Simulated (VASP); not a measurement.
# Hf3Au (Pm-3m) in VASP: a series of runs, part 2 of 2

VASP 6.6.1.

## 3. Single point, r2SCAN

POSCAR reads:

```
Hf3Au
1.0
    4.3264138492      0.0000000000      0.0000000000
    0.0000000000      4.3264138492      0.0000000000
    0.0000000000      0.0000000000      4.3264138492
Hf Au
3 1
Direct
    0.5000000000      0.0000000000      0.0000000000
    0.0000000000      0.5000000000      0.0000000000
    0.0000000000      0.0000000000      0.5000000000
    0.5000000000      0.5000000000      0.5000000000
```

INCAR.step1 reads:

```
PREC     = Accurate       # precision mode
ENCUT    = 520            # plane-wave cutoff, eV
ISMEAR   = 0              # smearing method
SIGMA    = 0.1            # smearing width, eV
LREAL    = False          # projectors in reciprocal space
LASPH    = True           # aspherical terms in the spheres
NELM     = 100            # most SCF steps
NBANDS   = 28             # bands
GGA      = PE             # functional
ALGO     = Normal         # electronic algorithm
EDIFF    = 1E-4           # SCF threshold, eV
LWAVE    = True           # write WAVECAR
LCHARG   = False          # write CHGCAR
```

INCAR.step2 reads:

```
PREC     = Accurate       # precision mode
ENCUT    = 520            # plane-wave cutoff, eV
EDIFF    = 1E-6           # SCF threshold, eV
ISMEAR   = 0              # smearing method
SIGMA    = 0.1            # smearing width, eV
LREAL    = False          # projectors in reciprocal space
LASPH    = True           # aspherical terms in the spheres
NELM     = 100            # most SCF steps
ALGO     = Normal         # electronic algorithm
ISIF     = 2              # what is computed and relaxed
LWAVE    = False          # write WAVECAR
LCHARG   = True           # write CHGCAR
METAGGA  = R2SCAN         # meta-GGA
LMIXTAU  = True         
LELF     = True           # ELF
LVHAR    = True         
NBANDS   = 28             # bands
ISTART   = 1
```

KPOINTS reads:

```
Automatic mesh
0
Gamma
  10 10 10
```

Potentials or basis: VASP PAW PBE potentials, release 64 (Hf_pv, Au).

Run with:

```sh
cat potpaw_PBE.64/Hf_pv/POTCAR potpaw_PBE.64/Au/POTCAR > POTCAR
cp INCAR.step1 INCAR
mpirun -np 1 vasp_std > vasp.out
cp INCAR.step2 INCAR
mpirun -np 1 vasp_std > vasp.out
```

OUTCAR:

```text
PREC = Accurate
   ENCUT = 520
   EDIFF = 1E-6
   ISMEAR = 0
   LREAL = False
   LASPH = True
   NELM = 100
   ISIF = 2
   METAGGA = R2SCAN
   ISTART = 1

 ion  position               nearest neighbor table
   1  0.500  0.000  0.000-   2 3.06   3 3.06   4 3.06   3 3.06   4 3.06   2 3.06   4 3.06   4 3.06
                             2 3.06   3 3.06   3 3.06   2 3.06
   2  0.000  0.500  0.000-   1 3.06   3 3.06   4 3.06   3 3.06   4 3.06   1 3.06   3 3.06   3 3.06
                             1 3.06   4 3.06   4 3.06   1 3.06
   3  0.000  0.000  0.500-   1 3.06   2 3.06   4 3.06   1 3.06   2 3.06   2 3.06   4 3.06   2 3.06
                             1 3.06   4 3.06   1 3.06   4 3.06
   4  0.500  0.500  0.500-   1 3.06   2 3.06   3 3.06   1 3.06   2 3.06   1 3.06   3 3.06   1 3.06
                             2 3.06   3 3.06   2 3.06   3 3.06

  LATTYP: Found a simple cubic cell.
 ALAT       =     4.3264138492

  Lattice vectors:

 A1 = (   4.3264138492,   0.0000000000,   0.0000000000)
 A2 = (   0.0000000000,   4.3264138492,   0.0000000000)
 A3 = (   0.0000000000,   0.0000000000,   4.3264138492)

Analysis of symmetry for initial positions (statically):
=====================================================================
 Subroutine PRICEL returns:
 Original cell was already a primitive cell.

 Routine SETGRP: Setting up the symmetry group for a
 simple cubic supercell.

 Subroutine GETGRP returns: Found 48 space group operations
 (whereof 48 operations were pure point group operations)
 out of a pool of 48 trial point group operations.

The static configuration has the point symmetry O_h .

Analysis of symmetry for dynamics (positions and initial velocities):
=====================================================================
 Subroutine PRICEL returns:
 Original cell was already a primitive cell.

 Routine SETGRP: Setting up the symmetry group for a
 simple cubic supercell.

 Subroutine GETGRP returns: Found 48 space group operations
 (whereof 48 operations were pure point group operations)
 out of a pool of 48 trial point group operations.

The dynamic configuration has the point symmetry O_h .

 Subroutine INISYM returns: Found 48 space group operations
 (whereof 48 operations are pure point group operations),
 and found     1 'primitive' translations

----------------------------------------------------------------------------------------

                                     Primitive cell

  volume of cell :      80.9812

  direct lattice vectors                    reciprocal lattice vectors
     4.326413849  0.000000000  0.000000000     0.231138313  0.000000000  0.000000000
     0.000000000  4.326413849  0.000000000     0.000000000  0.231138313  0.000000000
     0.000000000  0.000000000  4.326413849     0.000000000  0.000000000  0.231138313

  length of vectors
     4.326413849  4.326413849  4.326413849     0.231138313  0.231138313  0.231138313

  position of ions in fractional coordinates (direct lattice)
     0.500000000  0.000000000  0.000000000
     0.000000000  0.500000000  0.000000000
     0.000000000  0.000000000  0.500000000
     0.500000000  0.500000000  0.500000000

  ion indices of the primitive-cell ions
   primitive index   ion index
                 1           1
                 2           2
                 3           3
[... 29 lines left out ...]
            Coordinates               Weight
  0.000000  0.000000  0.000000      1.000000
  0.100000  0.000000  0.000000      6.000000
  0.200000  0.000000  0.000000      6.000000
  0.300000  0.000000  0.000000      6.000000
  0.400000  0.000000  0.000000      6.000000
  0.500000  0.000000  0.000000      3.000000
[... 16 lines left out ...]
  0.200000  0.100000  0.100000     24.000000
  0.300000  0.100000  0.100000     24.000000
 [... further k-points ...]
   k-points           NKPTS =     56   k-points in BZ     NKDIM =     56   number of bands    NBANDS=     28
   number of dos      NEDOS =    301   number of ions     NIONS =      4
   total plane-waves  NPLWV =  32768
   dimension x,y,z NGX =    32 NGY =   32 NGZ =   32
   dimension x,y,z NGXF=    64 NGYF=   64 NGZF=   64
   ions per type =               3   1
   NGX,Y,Z   is equivalent  to a cutoff of  12.30, 12.30, 12.30 a.u.
   NGXF,Y,Z  is equivalent  to a cutoff of  24.59, 24.59, 24.59 a.u.
 SYSTEM =  unknown system
   PREC   = accura    normal or accurate (medium, high low for compatibility)
   ISTART =      1    job   : 0-new  1-cont  2-samecut
   ICHARG =      0    charge: 1-file 2-atom 10-const
   ISPIN  =      1    spin polarized calculation?
   LNONCOLLINEAR =      F non collinear calculations
   LSORBIT =      F    spin-orbit coupling
   LASPH  =      T    aspherical Exc in radial PAW
   ENCUT  =  520.0 eV  38.22 Ry    6.18 a.u.   8.04  8.04  8.04*2*pi/ulx,y,z
   NELM   =    100;   NELMIN=  2; NELMDL=  0     # of ELM steps
   EDIFF  = 0.1E-05   stopping-criterion for ELM
   LREAL  =      F    real-space projection
   EDIFFG = 0.1E-04   stopping-criterion for IOM
   NSW    =      0    number of steps for IOM
   IBRION =     -1    ionic relax: 0-MD 1-quasi-New 2-CG
   NFREE  =      0    steps in history (QN), initial steepest desc. (CG)
   ISIF   =      2    stress and relaxation
   ISYM   =      2    0-nonsym 1-usesym 2-fastsym
   POTIM  = 0.5000    time-step for ionic-motion
   TEBEG  =    0.0;   TEEND  =   0.0 temperature during run
   PSTRESS=    0.0 pullay stress
   NELECT =      41.0000    total number of electrons
   NUPDOWN=      -1.0000    fix difference up-down
   EMIN   =  10.00;   EMAX   =-10.00  energy-range for DOS
   EFERMI =   0.00;   METHOD = LEGACY
   ISMEAR =     0;   SIGMA  =   0.10  broadening in eV -4-tet -1-fermi 0-gaus
   EFERMI_NEDOS =   21; number of points for ismear=-14 and -15
   IALGO  =     38    algorithm
   IMIX   =      4    mixing-type and parameters
     AMIX     =   0.40;   BMIX     =  1.00
     AMIX_MAG =   1.60;   BMIX_MAG =  1.00
  volume/ion in A,a.u.               =      20.25       136.62
  Fermi-wavevector in a.u.,A,eV,Ry     =   1.304792  2.465700 23.163687  1.702483
  Thomas-Fermi vector in A             =   2.435704
   LORBIT       =      0    0 simple, 1 ext, 2 COOP (PROOUT), +10 PAW based schemes
   METAGGA = R2SCAN    functional components
   LHFCALC =     F    Hartree Fock is set to
   AEXX    =    0.0000 exact exchange contribution
   IVDW    =     0    specifies the selected vdW correction
   LEPSILON=     F    determine dielectric tensor
   LRPA    =     F    only Hartree local field effects (RPA)
 non-spin polarized calculation
 Gauss-broadening in eV      SIGMA  =   0.10
  energy-cutoff  :      520.00
  volume of cell :       80.98
 maximum number of plane-waves:      2224
   NGX = 17   NGY = 17   NGZ = 17

 number of electron      41.0000009 magnetization

 Free energy of the ion-electron system (eV)
  ---------------------------------------------------
  ext. energy  EPLUGINS =         0.00000000
  ---------------------------------------------------
  free energy    TOTEN  =      -186.80823728 eV

  energy without entropy =     -186.77431478  energy(sigma->0) =     -186.79127603

 E-fermi :   5.8897     XC(G=0): -12.7294

 val. band max:        5.8884623732   @ k =   0.3000   0.3000   0.0000
 cond. band min:       5.8939022463   @ k =   0.5000   0.5000   0.2000
 fundamental gap:      0.0054398731
 Fermi energy:         5.8896609499

 k-point     1 :       0.0000    0.0000    0.0000
  band No.  band energies     occupation
      1     -26.0001      2.00000
      2     -26.0001      2.00000
      3     -26.0001      2.00000
      4     -25.5644      2.00000
      5     -25.5644      2.00000
      6     -25.5644      2.00000
[... 733 lines left out ...]
     27       9.9901      0.00000
     28      10.5970      0.00000

 [... further k-points ...]

------------------------ aborting loop because EDIFF is reached ----------------------------------------

  FORCE on cell =-STRESS in cart. coord.  units (eV):
  Direction    XX          YY          ZZ          XY          YZ          ZX
  --------------------------------------------------------------------------------------
  -------------------------------------------------------------------------------------
  Total       -0.3759356     -0.3759356     -0.3759356     -0.0000000     -0.0000000     -0.0000000
  in kB       -7.4377214     -7.4377214     -7.4377214     -0.0000000     -0.0000000     -0.0000000
  external PRESSURE =      -7.4377214 kB  Pullay stress =       0.0000000 kB

 VOLUME and BASIS-vectors are now :
 -----------------------------------------------------------------------------
  energy-cutoff  :      520.00
  volume of cell :       80.98
      direct lattice vectors                 reciprocal lattice vectors
     4.326413849  0.000000000  0.000000000     0.231138313  0.000000000  0.000000000
     0.000000000  4.326413849  0.000000000     0.000000000  0.231138313  0.000000000
     0.000000000  0.000000000  4.326413849     0.000000000  0.000000000  0.231138313

 POSITION                                       TOTAL-FORCE (eV/Angst)
 -----------------------------------------------------------------------------------
      2.16321      0.00000      0.00000         0.000000      0.000000      0.000000
      0.00000      2.16321      0.00000         0.000000      0.000000      0.000000
      0.00000      0.00000      2.16321         0.000000      0.000000      0.000000
      2.16321      2.16321      2.16321         0.000000      0.000000      0.000000
 -----------------------------------------------------------------------------------
    total drift:                                0.000000      0.000000     -0.000000

  FREE ENERGIE OF THE ION-ELECTRON SYSTEM (eV)
  ---------------------------------------------------
  free  energy   TOTEN  =      -186.8082372787 eV

  energy  without entropy=     -186.7743147849  energy(sigma->0) =     -186.79127603
```

It took 1.9 min on 1 thread of Intel Xeon 6975P-C (Granite Rapids), shared host; peak memory 0.26 GiB.

What came out:

```
Free energy            : -186.8082 eV
Pressure               : -0.7 GPa
Band gap on the k mesh : none (metal or under the smearing width)
```

Levels at points of the mesh, in eV from the Fermi level:
```tsv
k point	band 18	band 19	band 20	band 21	band 22	band 23	band 24	band 25
(0.00, 0.00, 0.00)	-0.60	-0.60	0.22	0.22	2.16	2.16	2.16	4.40
(0.50, 0.00, 0.00)	-0.91	-0.91	-0.89	1.37	1.37	1.63	1.78	2.22
(0.50, 0.50, 0.00)	-1.66	-1.12	-0.36	-0.10	-0.10	1.79	1.79	2.98
(0.50, 0.50, 0.50)	-1.62	-0.09	-0.09	-0.09	0.88	1.45	1.45	1.45
```

Caveat: the PAW data sets were made with another functional, which shifts forces and pressure a little.
